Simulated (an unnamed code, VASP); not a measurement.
# Cross-check of SiSe2 between VASP and the unnamed code

Aim: how closely do two programs agree when they are given the same cell, functional and k mesh? The two relaxations start from unlike cells of this crystal (the structure described is the unnamed code's start), so only their ends are compared.

Main program and level: unnamed code; plane waves, with VASP 6.6.1 beside it; PBE.

### Step 1. Starting point

The structure is orthorhombic, space group Ibam (No. 72). The conventional cell has a = 5.998 Å, b = 9.669 Å, c = 5.851 Å, α = 90.00°, β = 90.00°, γ = 90.00°. Si has 4 Se at 2.27 Å nearest. Nearest to Se lie 2 Si at 2.27 Å. Farther neighbours and most contacts between anions are not listed.

### Step 2. VASP: relaxation of cell and atoms, PBE

The relaxed volume is the usual yardstick between codes: in a stiff, nearly cubic crystal its relative difference is about their pressure difference at one cell divided by the bulk modulus.

Lines of VASP's logs that name or quote its potential files are left out.

Contents of INCAR:

```
SYSTEM = SiSe2
PREC = Accurate
ENCUT = 500
EDIFF = 1E-07
NELM = 120
ISMEAR = 0
SIGMA = 0.02
LREAL = .FALSE.
ALGO = Normal
GGA = PE
NBANDS = 22
LORBIT = 11
LWAVE = .FALSE.
LCHARG = .FALSE.
ISIF = 3
IBRION = 2
NSW = 80
EDIFFG = -0.005
LASPH = .TRUE.
GGA_COMPAT = .FALSE.
NELMIN = 4
EFERMI = MIDGAP
KPAR = 2
```

Contents of POSCAR:

```
SiSe2
1.0
   -3.2892152064      5.5132068608      2.9680388458
    3.2892152064     -5.5132068608      2.9680388458
    3.2892152064      5.5132068608     -2.9680388458
Si Se
2 4
Direct
    0.7500000000      0.7500000000      0.0000000000
    0.2500000000      0.2500000000      0.0000000000
    0.1122163068      0.1905818490      0.3027981558
    0.8877836932      0.8094181510      0.6972018442
    0.6122163068      0.3094181510      0.9216344577
    0.3877836932      0.6905818490      0.0783655423
```

Contents of KPOINTS:

```
Automatic mesh
0
Gamma
6 6 6
0 0 0
```

The projector-augmented-wave data sets are Si and Se (PBE family, release 64).

On the command line:

```console
$ mpirun -np 2 vasp_std
```

Numbers of over 12 decimals in the logs are rounded to 6 here.

Output:

```text
[banner, memory and clock lines left out]
running    2 mpi-ranks, on    1 nodes
 distrk:  each k-point on    1 cores,    2 groups
 distr:  one band on    1 cores,    1 groups

 POSCAR found type information on POSCAR SiSe
 POSCAR found :  2 types and       6 ions
 LDA part: xc-table for (Slater+PW92), standard interpolation
 POSCAR, INCAR and KPOINTS ok, starting setup
 FFT: planning ... GRIDC
 FFT: planning ... GRID_SOFT
 FFT: planning ... GRID
 WAVECAR not read
 entering main loop
       N       E                     dE             d eps       ncg     rms          rms(c)
DAV:   1     0.167063133691E+03    0.16706E+03   -0.11566E+04  2024   0.112E+03
DAV:   2    -0.122188562057E+02   -0.17928E+03   -0.17172E+03  2836   0.185E+02
DAV:   3    -0.277855105480E+02   -0.15567E+02   -0.15441E+02  2564   0.613E+01
DAV:   4    -0.280947309526E+02   -0.30922E+00   -0.30848E+00  2550   0.100E+01
DAV:   5    -0.281027254139E+02   -0.79945E-02   -0.79910E-02  2642   0.157E+00    0.943E+00
DAV:   6    -0.276980412423E+02    0.40468E+00   -0.49521E-01  2522   0.299E+00    0.546E+00
DAV:   7    -0.275935467758E+02    0.10449E+00   -0.48913E-01  2402   0.304E+00    0.884E-01
DAV:   8    -0.275962528401E+02   -0.27061E-02   -0.34512E-02  2570   0.948E-01    0.381E-01
DAV:   9    -0.275972203075E+02   -0.96747E-03   -0.20204E-03  2562   0.266E-01    0.147E-01
DAV:  10    -0.275974229074E+02   -0.20260E-03   -0.28991E-04  2570   0.895E-02    0.597E-02
DAV:  11    -0.275975564467E+02   -0.13354E-03   -0.13538E-04  2462   0.725E-02    0.228E-02
DAV:  12    -0.275975632434E+02   -0.67967E-05   -0.85002E-06  2570   0.179E-02    0.133E-02
DAV:  13    -0.275975644155E+02   -0.11721E-05   -0.19341E-06  2614   0.783E-03    0.370E-03
DAV:  14    -0.275975647709E+02   -0.35535E-06   -0.31629E-07  2474   0.350E-03    0.816E-04
DAV:  15    -0.275975647676E+02    0.32892E-08   -0.24891E-08  1804   0.102E-03
   1 F= -.27597565E+02 E0= -.27597565E+02  d E =-.275976E+02
[... from here on, the cycles between the ionic steps are left out ...]
   2 F= -.27597589E+02 E0= -.27597589E+02  d E =-.239337E-04
   3 F= -.27597591E+02 E0= -.27597591E+02  d E =-.266004E-04
   4 F= -.27597608E+02 E0= -.27597608E+02  d E =-.164754E-04
  13 F= -.27598051E+02 E0= -.27598051E+02  d E =-.404541E-03
  14 F= -.27598050E+02 E0= -.27598050E+02  d E =0.152374E-05
  15 F= -.27598068E+02 E0= -.27598068E+02  d E =-.171553E-04
  16 F= -.27598085E+02 E0= -.27598085E+02  d E =-.161338E-04
  17 F= -.27598116E+02 E0= -.27598116E+02  d E =-.478450E-04
  18 F= -.27598109E+02 E0= -.27598109E+02  d E =-.402947E-04
  19 F= -.27598124E+02 E0= -.27598124E+02  d E =-.554013E-04
  20 F= -.27598134E+02 E0= -.27598134E+02  d E =-.988952E-05
  21 F= -.27598136E+02 E0= -.27598136E+02  d E =-.119815E-04
  22 F= -.27598136E+02 E0= -.27598136E+02  d E =-.120949E-04
 curvature:  -0.47 expect dE=-0.501E-05 dE for cont linesearch -0.507E-08
 trial: gam= 0.25003 g(F)=  0.390E-07 g(S)=  0.107E-04 ort = 0.733E-06 (trialstep = 0.884E+00)
 search vector abs. value=  0.142E-04
 bond charge predicted
       N       E                     dE             d eps       ncg     rms          rms(c)
DAV:   1    -0.275981473674E+02   -0.11384E-04   -0.34526E-04  2228   0.890E-02    0.129E-02
DAV:   2    -0.275981433695E+02    0.39979E-05   -0.12473E-05  2566   0.205E-02    0.600E-03
DAV:   3    -0.275981426458E+02    0.72370E-06   -0.37945E-06  2564   0.894E-03    0.247E-03
DAV:   4    -0.275981426270E+02    0.18782E-07   -0.48021E-07  2444   0.374E-03
  23 F= -.27598143E+02 E0= -.27598143E+02  d E =-.665960E-05
 trial-energy change:   -0.000007  1 .order   -0.000007   -0.000010   -0.000003
 step:   1.3816(harm=  1.3816)  dis= 0.00009  next Energy=   -27.598144 (dE=-0.753E-05)
 reached required accuracy - stopping structural energy minimisation
```

From OUTCAR (step 2):

```text
ion  position               nearest neighbor table
   1  0.750  0.750  0.000-   5 2.30   4 2.30   3 2.30   6 2.30   2 2.97   2 2.97
   2  0.250  0.250  0.000-   6 2.30   4 2.30   3 2.30   5 2.30   1 2.97   1 2.97
   3  0.112  0.191  0.303-   1 2.30   2 2.30
   4  0.888  0.809  0.697-   1 2.30   2 2.30
   5  0.612  0.309  0.922-   1 2.30   2 2.30
   6  0.388  0.691  0.078-   2 2.30   1 2.30

  LATTYP: Found a body centered orthorhombic cell.
 ALAT       =     5.9360776916
 B/A-ratio  =     1.1082116432
 C/A-ratio  =     1.8575251697

 Subroutine GETGRP returns: Found  8 space group operations
 (whereof  4 operations were pure point group operations)

The static configuration has the point symmetry C_2h.
 The point group associated with its full space group is D_2h.

 Found     46 irreducible k-points:

   k-points           NKPTS =     46   k-points in BZ     NKDIM =     46   number of bands    NBANDS=     22

   dimension x,y,z NGX =    54 NGY =   54 NGZ =   54
   dimension x,y,z NGXF=   108 NGYF=  108 NGZF=  108

   ENCUT  =  500.0 eV  36.75 Ry    6.06 a.u.  12.90 12.90 12.90*2*pi/ulx,y,z

   NELECT =      32.0000    total number of electrons

 k-points in reciprocal lattice and weights: Automatic mesh
   0.00000000  0.00000000  0.00000000       0.005
   0.16666667  0.00000000 -0.00000000       0.019
   0.33333333  0.00000000  0.00000000       0.019
   0.50000000  0.00000000 -0.00000000       0.009
   0.00000000  0.16666667 -0.00000000       0.019
   0.16666667  0.16666667  0.00000000       0.037
   0.33333333  0.16666667  0.00000000       0.037
   0.50000000  0.16666667 -0.00000000       0.037
  -0.33333333  0.16666667  0.00000000       0.037
[...]
-0.33333333 -0.33333333  0.33333333       0.009
   0.50000000  0.50000000  0.50000000       0.005

 average (electrostatic) potential at core
       1 -89.8655       2 -89.8655       3 -57.4968       4 -57.4968       5 -57.4968
       6 -57.4968

 E-fermi :   1.1344

 k-point     1 :       0.0000    0.0000    0.0000
  band No.  band energies     occupation
    ...
     12      -1.5356      2.00000
     13      -1.4885      2.00000
     14      -0.8950      2.00000
     15      -0.8050      2.00000
     16      -0.1725      2.00000
     17       2.9007      0.00000
     18       3.0700      0.00000
     19       3.4883      0.00000
     20       4.6214      0.00000
     21       5.3191      0.00000
    ...

 k-point     2 :       0.1667    0.0000   -0.0000
  band No.  band energies     occupation
    ...
     12      -1.8744      2.00000
     13      -1.4608      2.00000
     14      -0.8714      2.00000
     15      -0.8245      2.00000
     16      -0.3011      2.00000
     17       2.8532      0.00000
     18       3.2785      0.00000
     19       3.6369      0.00000
     20       4.4569      0.00000
     21       4.6880      0.00000
    ...

 k-point     3 :       0.3333    0.0000    0.0000
  band No.  band energies     occupation
    ...
     12      -1.9075      2.00000
     13      -1.2242      2.00000
     14      -0.7524      2.00000
     15      -0.7246      2.00000
     16      -0.5623      2.00000
     17       2.5024      0.00000
     18       3.1295      0.00000
     19       3.9739      0.00000
     20       4.2146      0.00000
     21       4.5409      0.00000
    ...

  Total       -0.0041342      0.0046411     -0.0108283     -0.0000000      0.0000000      0.0000000
  in kB       -0.0300310      0.0337131     -0.0786581     -0.0000000      0.0000000      0.0000000
  external PRESSURE =      -0.0249920 kB  Pullay stress =       0.0000000 kB

  energy-cutoff  :      500.00
  volume of cell :      220.56
      direct lattice vectors                 reciprocal lattice vectors
    -3.317743731  5.600228034  2.967700745     0.000000000  0.089282079  0.168480599
     3.317743731 -5.600228034  2.967700745     0.150704829  0.000000000  0.168480599
     3.317743731  5.600228034 -2.967700745     0.150704829  0.089282079  0.000000000

 POSITION                                       TOTAL-FORCE (eV/Angst)
 -----------------------------------------------------------------------------------
      0.00000      0.00000      4.45155         0.000000      0.000000      0.000000
      0.00000      0.00000      1.48385         0.000000      0.000000      0.000000
      1.25374      1.23739      0.00000        -0.000100      0.000138     -0.000000
      2.06400      4.36283      2.96770         0.000100     -0.000138      0.000000
      2.06400      6.83762      0.00000         0.000100      0.000138     -0.000000
      1.25374     -1.23739      2.96770        -0.000100     -0.000138      0.000000
 -----------------------------------------------------------------------------------
    total drift:                               -0.000000     -0.000000     -0.000000

  FREE ENERGIE OF THE ION-ELECTRON SYSTEM (eV)
  ---------------------------------------------------
  free  energy   TOTEN  =       -27.5981426270 eV

  energy  without entropy=      -27.5981426270  energy(sigma->0) =      -27.59814263

 reached required accuracy - stopping structural energy minimisation

 total charge
# of ion       s       p       d       tot
------------------------------------------
    1        0.723   0.815   0.000   1.538
    2        0.723   0.815   0.000   1.538
    3        1.473   2.364   0.040   3.876
    4        1.473   2.364   0.040   3.876
    5        1.473   2.364   0.040   3.876
    6        1.473   2.364   0.040   3.876
--------------------------------------------------
tot          7.338  11.086   0.158  18.582

[... 3 further parts left out ...]
```

### Step 3. The unnamed code: relaxation of cell and atoms, PBE

The unnamed code runs on its default PAW (the set named soft_2) files.

Its own start cell and the same functional, mesh and smearing now go to the unnamed code, which takes its cutoff from its data sets.

Contents of input.yaml:

```yaml
crystal:
  lattice:
    - [-2.999, 4.8345, 2.9255]
    - [2.999, -4.8345, 2.9255]
    - [2.999, 4.8345, -2.9255]
  atoms:
    - { symbol: Si, position: [0.75, 0.75, 0.0] }
    - { symbol: Si, position: [0.25, 0.25, 0.0] }
    - { symbol: Se, position: [0.12342, 0.21163, 0.33505] }
    - { symbol: Se, position: [0.87658, 0.78837, 0.66495] }
    - { symbol: Se, position: [0.62342, 0.28837, 0.91179] }
    - { symbol: Se, position: [0.37658, 0.71163, 0.08821] }
kpoints:
  mp_grid: { grid: [6, 6, 6] }
hamiltonian:
  xc: pbe
scf:
  occupations: { method: gaussian, width: 0.02 }
output:
  forces: true
  stress: true
  eigenvalues: true
relax:
  adjacent_minimum: "off"
  f_tol: 0.005
  max_steps: 60
  cell: { stress_tol: 0.03 }
```

On the command line:

```console
$ dft run input.yaml --threads 8 --pin off --max-ram 16384MiB --backend cpu --events-out ev --progress --plain --runs-dir out
```

Output:

```text
Engine: dft, aarch64-unknown-linux-gnu
Pseudopotentials: kind: paw
Pseudopotential: Si, paw, valence charge 4, recommended cutoff 420 eV (normal), Si.paw
Pseudopotential: Se, paw, valence charge 16, recommended cutoff 420 eV (normal), Se.paw
Functional definition: PBE
  parameter kappa = 0.804
  parameter beta = 0.066725
  exchange = pbe_x(kappa = kappa, mu = beta*pi^2/3)
  correlation = pbe_c(beta = beta)
Crystal: 6 atoms, lattice volume = 169.663 Å³
Basis set: ecut = 420 eV, 3319 PW (Γ), exchange–correlation on 90×90×90 points (8 copies of the dense FFT grid, shifted against one another)
Bands: 44, of which v1, the nominal top of the filled ones, is band 36 counted from 1 (35 counted from 0)
Symmetry: 8 space group operations
Space group: Ibam (ITA 72), of the structure as read, at distance tolerance 5.5e-5 Å
k-points: 46 of 216
Non-local potential: Si, projectors of the file, l = 0: 2, l = 1: 2, l = 2: 2
Non-local potential: Se, projectors of the file, l = 0: 2, l = 1: 2, l = 2: 3, l = 3: 1
PAW form: soft (Blöchl's): semilocal exchange-correlation on the pseudo side does not see the compensation charge
PAW one-centre angular grid: Si, 110 points (default); XC on 64 Gauss nodes
PAW one-centre angular grid: Se, 590 points (default); XC on 64 Gauss nodes
Initial density: superposition of atomic densities (neutral atoms: chi_scale 0, normalization atom), corrected by the library's trained network
Initial wavefunctions: pseudopotential atomic-orbital guess
Functional: x = pbe(κ = 0.804, μ = 0.219515), c = pbe(β = 0.066725)
SCF iter   1: F=—  HF=-23150.536310 eV  |F-HF|=—  |Δ(HF+E_count)|=         —  Δρ=1.14e-3  dr2=1.56e-3  ethr=1.77e-3  ⟨swp⟩=7.2  Hψ=8401  notcnv=0  defer=2
preconditioner: auto → Resta (q_TF=auto, 2.365 Å⁻¹)  ε∞=3.6  [insulator: Δε(μ)=1.797 eV  Ē_g=9.991 eV  σ=0.020 eV  W_gap=1.00  n_scr=34 (ndim 8)  ℏωp=16.1 eV  f_vac=0.146  D(μ)=0.00/eV (n_scr^D=0)  ε∞_Penn≈3.6]
SCF iter   2: F=—  HF=-23150.537887 eV  |F-HF|=—  |Δ(HF+E_count)|=   1.58e-3  Δρ=6.26e-4  dr2=4.97e-4  ethr=2.16e-6  ⟨swp⟩=2.9  Hψ=3259  notcnv=0  defer=142
SCF iter   3: F=—  HF=-23150.538489 eV  |F-HF|=—  |Δ(HF+E_count)|=   6.03e-4  Δρ=1.58e-4  dr2=9.13e-5  ethr=6.91e-7  ⟨swp⟩=2.0  Hψ=2827  notcnv=0  defer=142
SCF iter   4: F=—  HF=-23150.538525 eV  |F-HF|=—  |Δ(HF+E_count)|=   3.59e-5  Δρ=6.99e-5  dr2=1.13e-5  ethr=1.27e-7  ⟨swp⟩=2.0  Hψ=2405  notcnv=0  defer=142
SCF iter   5: F=—  HF=-23150.538533 eV  |F-HF|=—  |Δ(HF+E_count)|=   7.85e-6  Δρ=1.47e-5  dr2=6.80e-7  ethr=1.57e-8  ⟨swp⟩=2.0  Hψ=2614  notcnv=0  defer=142
SCF iter   6: F=-23150.538533 eV  HF=-23150.538533 eV  |F-HF|=1.51e-8  |Δ(HF+E_count)|=   2.36e-7  Δρ=5.91e-6  dr2=8.42e-8  ethr=1.39e-10  ⟨swp⟩=9.8  Hψ=9353  notcnv=0
SCF 1 converged in 6 iterations: F = -23150.538533 eV  dr2 = 8.42e-8
  greatest PAW one-centre occupation: 1.000 electrons in one spin orbital (limit 2), on the Se atom at site 3 (counted from 0), in its partial waves of l = 2
relax step   1: F+E_penalty+E_count = -23150.53853336 eV  Δ(F+E_penalty+E_count) = +0.000e0 eV  max|allowed force component| = 3.400e-1 eV/Å  Δτ_max = 0.0000 Å  P = +2.754 GPa  Ω = 169.663 Å³  (6 SCF iters, dr2 threshold 1.00e-7 eV, accepted)
[...]
relax step  12: F+E_penalty+E_count = -23150.69022969 eV  Δ(F+E_penalty+E_count) = -2.127e-4 eV  max|allowed force component| = 5.425e-3 eV/Å  Δτ_max = 0.0136 Å  P = +0.004 GPa  Ω = 220.950 Å³  energy of the carried Pulay correction = -6.891e-4 eV  (6 SCF iters, dr2 threshold 3.33e-8 eV, accepted)
[...]
relax step  13: F+E_penalty+E_count = -23150.69028768 eV  Δ(F+E_penalty+E_count) = -5.798e-5 eV  max|allowed force component| = 5.390e-4 eV/Å  Δτ_max = 0.0040 Å  P = -0.003 GPa  Ω = 220.998 Å³  energy of the carried Pulay correction = -6.930e-4 eV  (6 SCF iters, dr2 threshold 1.84e-9 eV, accepted)
[...]
relax step  14: F+E_penalty+E_count = -23150.69098380 eV  Δ(F+E_penalty+E_count) = -6.961e-4 eV  max|allowed force component| = 6.300e-4 eV/Å  Δτ_max = 0.0000 Å  P = -0.004 GPa  Ω = 220.998 Å³  stress off target by 1.13e-2 GPa  SCF on the basis re-selected at this cell (its energy is not comparable with the rows above)  (10 SCF iters)
basis re-selected at this cell: Δ(F+E_penalty+E_count) = -6.961e-4 eV, ΔP = -0.001 GPa vs the last step (what re-selecting the basis moved, of the pressure what is left beyond the Pulay correction that the steps carried, after the strain that the cell walked since its last selection, with what the two solves' SCF thresholds leave and, on support functions, any second-order correction that the steps lacked; it is no m [...]
SCF converged after 10 iterations
Free energy (F): -23150.690984 eV
Harris-Foulkes:  -23150.690984 eV  (|F-HF|=0.00e0)
Internal energy: -23150.690984 eV  (E = F + TS)
E sigma→0 (E₀):  -23150.690984 eV
Fermi energy:    3.273120 eV
--- Per-component energies (eV) ---
  E_band       = -1887.967991
  E_kinetic    = 555.311018
  E_local      = -12905.968539  (includes V_loc(G=0)·N_el)
  E_nonlocal   = -2333.715493
  E_hartree    = 6204.851055
  E_xc         = -526.632740
  E_vxc        = -485.099741  (∫ρ·V_xc dr)
  E_paw        = -8669.922857  (= ΣΔE_a)
  E_vpaw       = 871.804942  (= ΣTr[D̂ρ^β])
  E_aug_tail   = -0.002313  (compensation charges beyond the density's cutoff)
  E_ewald      = -5474.611116
  E_smearing   = -0.000000  (= −TS)
  E_closure    = -0.000000  (closes the sum)
  Σ components = -23150.690984   (vs F -23150.690984, Δ=0.00e0)
--- Forces (eV/Å), atoms counted from 1 ---
  atom   1  Si     0.00000000     0.00000000     0.00000000
  atom   2  Si     0.00000000     0.00000000     0.00000000
  atom   3  Se    -0.00050985    -0.00063005     0.00000000
  atom   4  Se     0.00050985     0.00063005     0.00000000
  atom   5  Se     0.00050985    -0.00063005     0.00000000
  atom   6  Se    -0.00050985     0.00063005     0.00000000
  max |Σ_I F_I| component: 0.00e0 eV/Å
--- Stress (GPa, compression-positive) ---
       -0.006027       0.000000       0.000000
        0.000000       0.005685       0.000000
        0.000000       0.000000      -0.011329
  P = ⅓ Tr σ = -0.0039 GPa (-0.039 kbar)
--- Band table (eV; the first three rows and the last of 46) ---
  k-point 0: bands = [... 32 lower, 0.6444, 1.2325, 1.3276, 1.9673, 5.0444, 5.2196, 5.6331, 6.7646, ... 4 higher]
  k-point 1: bands = [... 32 lower, 0.6637, 1.0460, 1.2738, 2.0145, 5.1817, 5.2957, 5.7783, 6.5942, ... 4 higher]
  k-point 2: bands = [... 32 lower, 0.6630, 0.7876, 1.1982, 2.1009, 5.0965, 5.7448, 6.1341, 6.3074, ... 4 higher]
  k-point 45: bands = [... 32 lower, 0.4750, 0.5333, 0.9482, 2.0845, 4.4412, 5.8578, 6.2192, 6.4110, ... 4 higher]
--- Relaxed structure (12 steps of the walk, 12 accepted, 2 SCFs on fresh bases) ---
  F+E_penalty+E_count = -23150.69098380 eV   max|allowed force component| = 6.300e-4 eV/Å   (the final SCF, on the basis selected at the relaxed cell)
  cell:  # Å, volume = 220.9985 Å³
    - [-3.333407, 5.586191, 2.967052]
    - [3.333407, -5.586191, 2.967052]
    - [3.333407, 5.586191, -2.967052]
  atoms:
    - { symbol: Si, position: [0.75, 0.75, -2.3062635437967637e-19] }
    - { symbol: Si, position: [0.25, 0.25, -2.3062635437967637e-19] }
    - { symbol: Se, position: [0.110614, 0.187968, 0.298582] }
    - { symbol: Se, position: [0.889386, 0.812032, 0.701418] }
    - { symbol: Se, position: [0.610614, 0.312032, 0.922646] }
    - { symbol: Se, position: [0.389386, 0.687968, 0.077354] }
```

It took 34 s on 8 threads of Arm Neoverse V2, shared host; peak memory 1 GiB.

### Step 4. Comparison

Known differences besides the potentials themselves: the data sets hold 72 valence electrons in the unnamed code (on its default PAW (the set named soft_2) files) and 32 in VASP; the cutoff is 420 eV in the unnamed code and 500 eV in VASP; the unnamed code adds a Pulay correction to the stress that steers its cell, VASP none. Total energies have different zeros and are not compared.

The two programs side by side:

```csv
quantity,unnamed code,VASP,difference
volume (Å³),221.00,220.56,+0.20 %
"edge a after relaxation, in the typed setting (Å)",7.150,7.154,-0.05 %
```

### Step 5. Summary of results

```
difference in volume (relaxation of cell and atoms, PBE) : 0.20 %
```

What this shows: The difference in volume is 0.20 % (relaxation of cell and atoms, PBE), within the 1.2 % picked in this series as the mark of a large difference, as far as the stopping tolerances let one tell. The data sets hold unlike numbers of valence electrons (72 in the unnamed code and 32 in VASP), so part of the differences may come from the potentials. 2 further pairs of this series are not shown here. How closely two codes agree says nothing of how well the functional describes the real material.

[Lines on the potential files, build, host, timing and source positions are cut from VASP's logs without a mark.]

[Logs are printed without paths, hosts, clocks, repeated set-up lines and the standing remarks that a program may print on its own settings, such as how far it seeks lower states.]

[Hosts, paths, dates, database ids (printed as entryN), source tags and the programs' standing remarks are cut or masked in the printed files.]

[VASP runs that did not converge can be left out without a line of their own.]
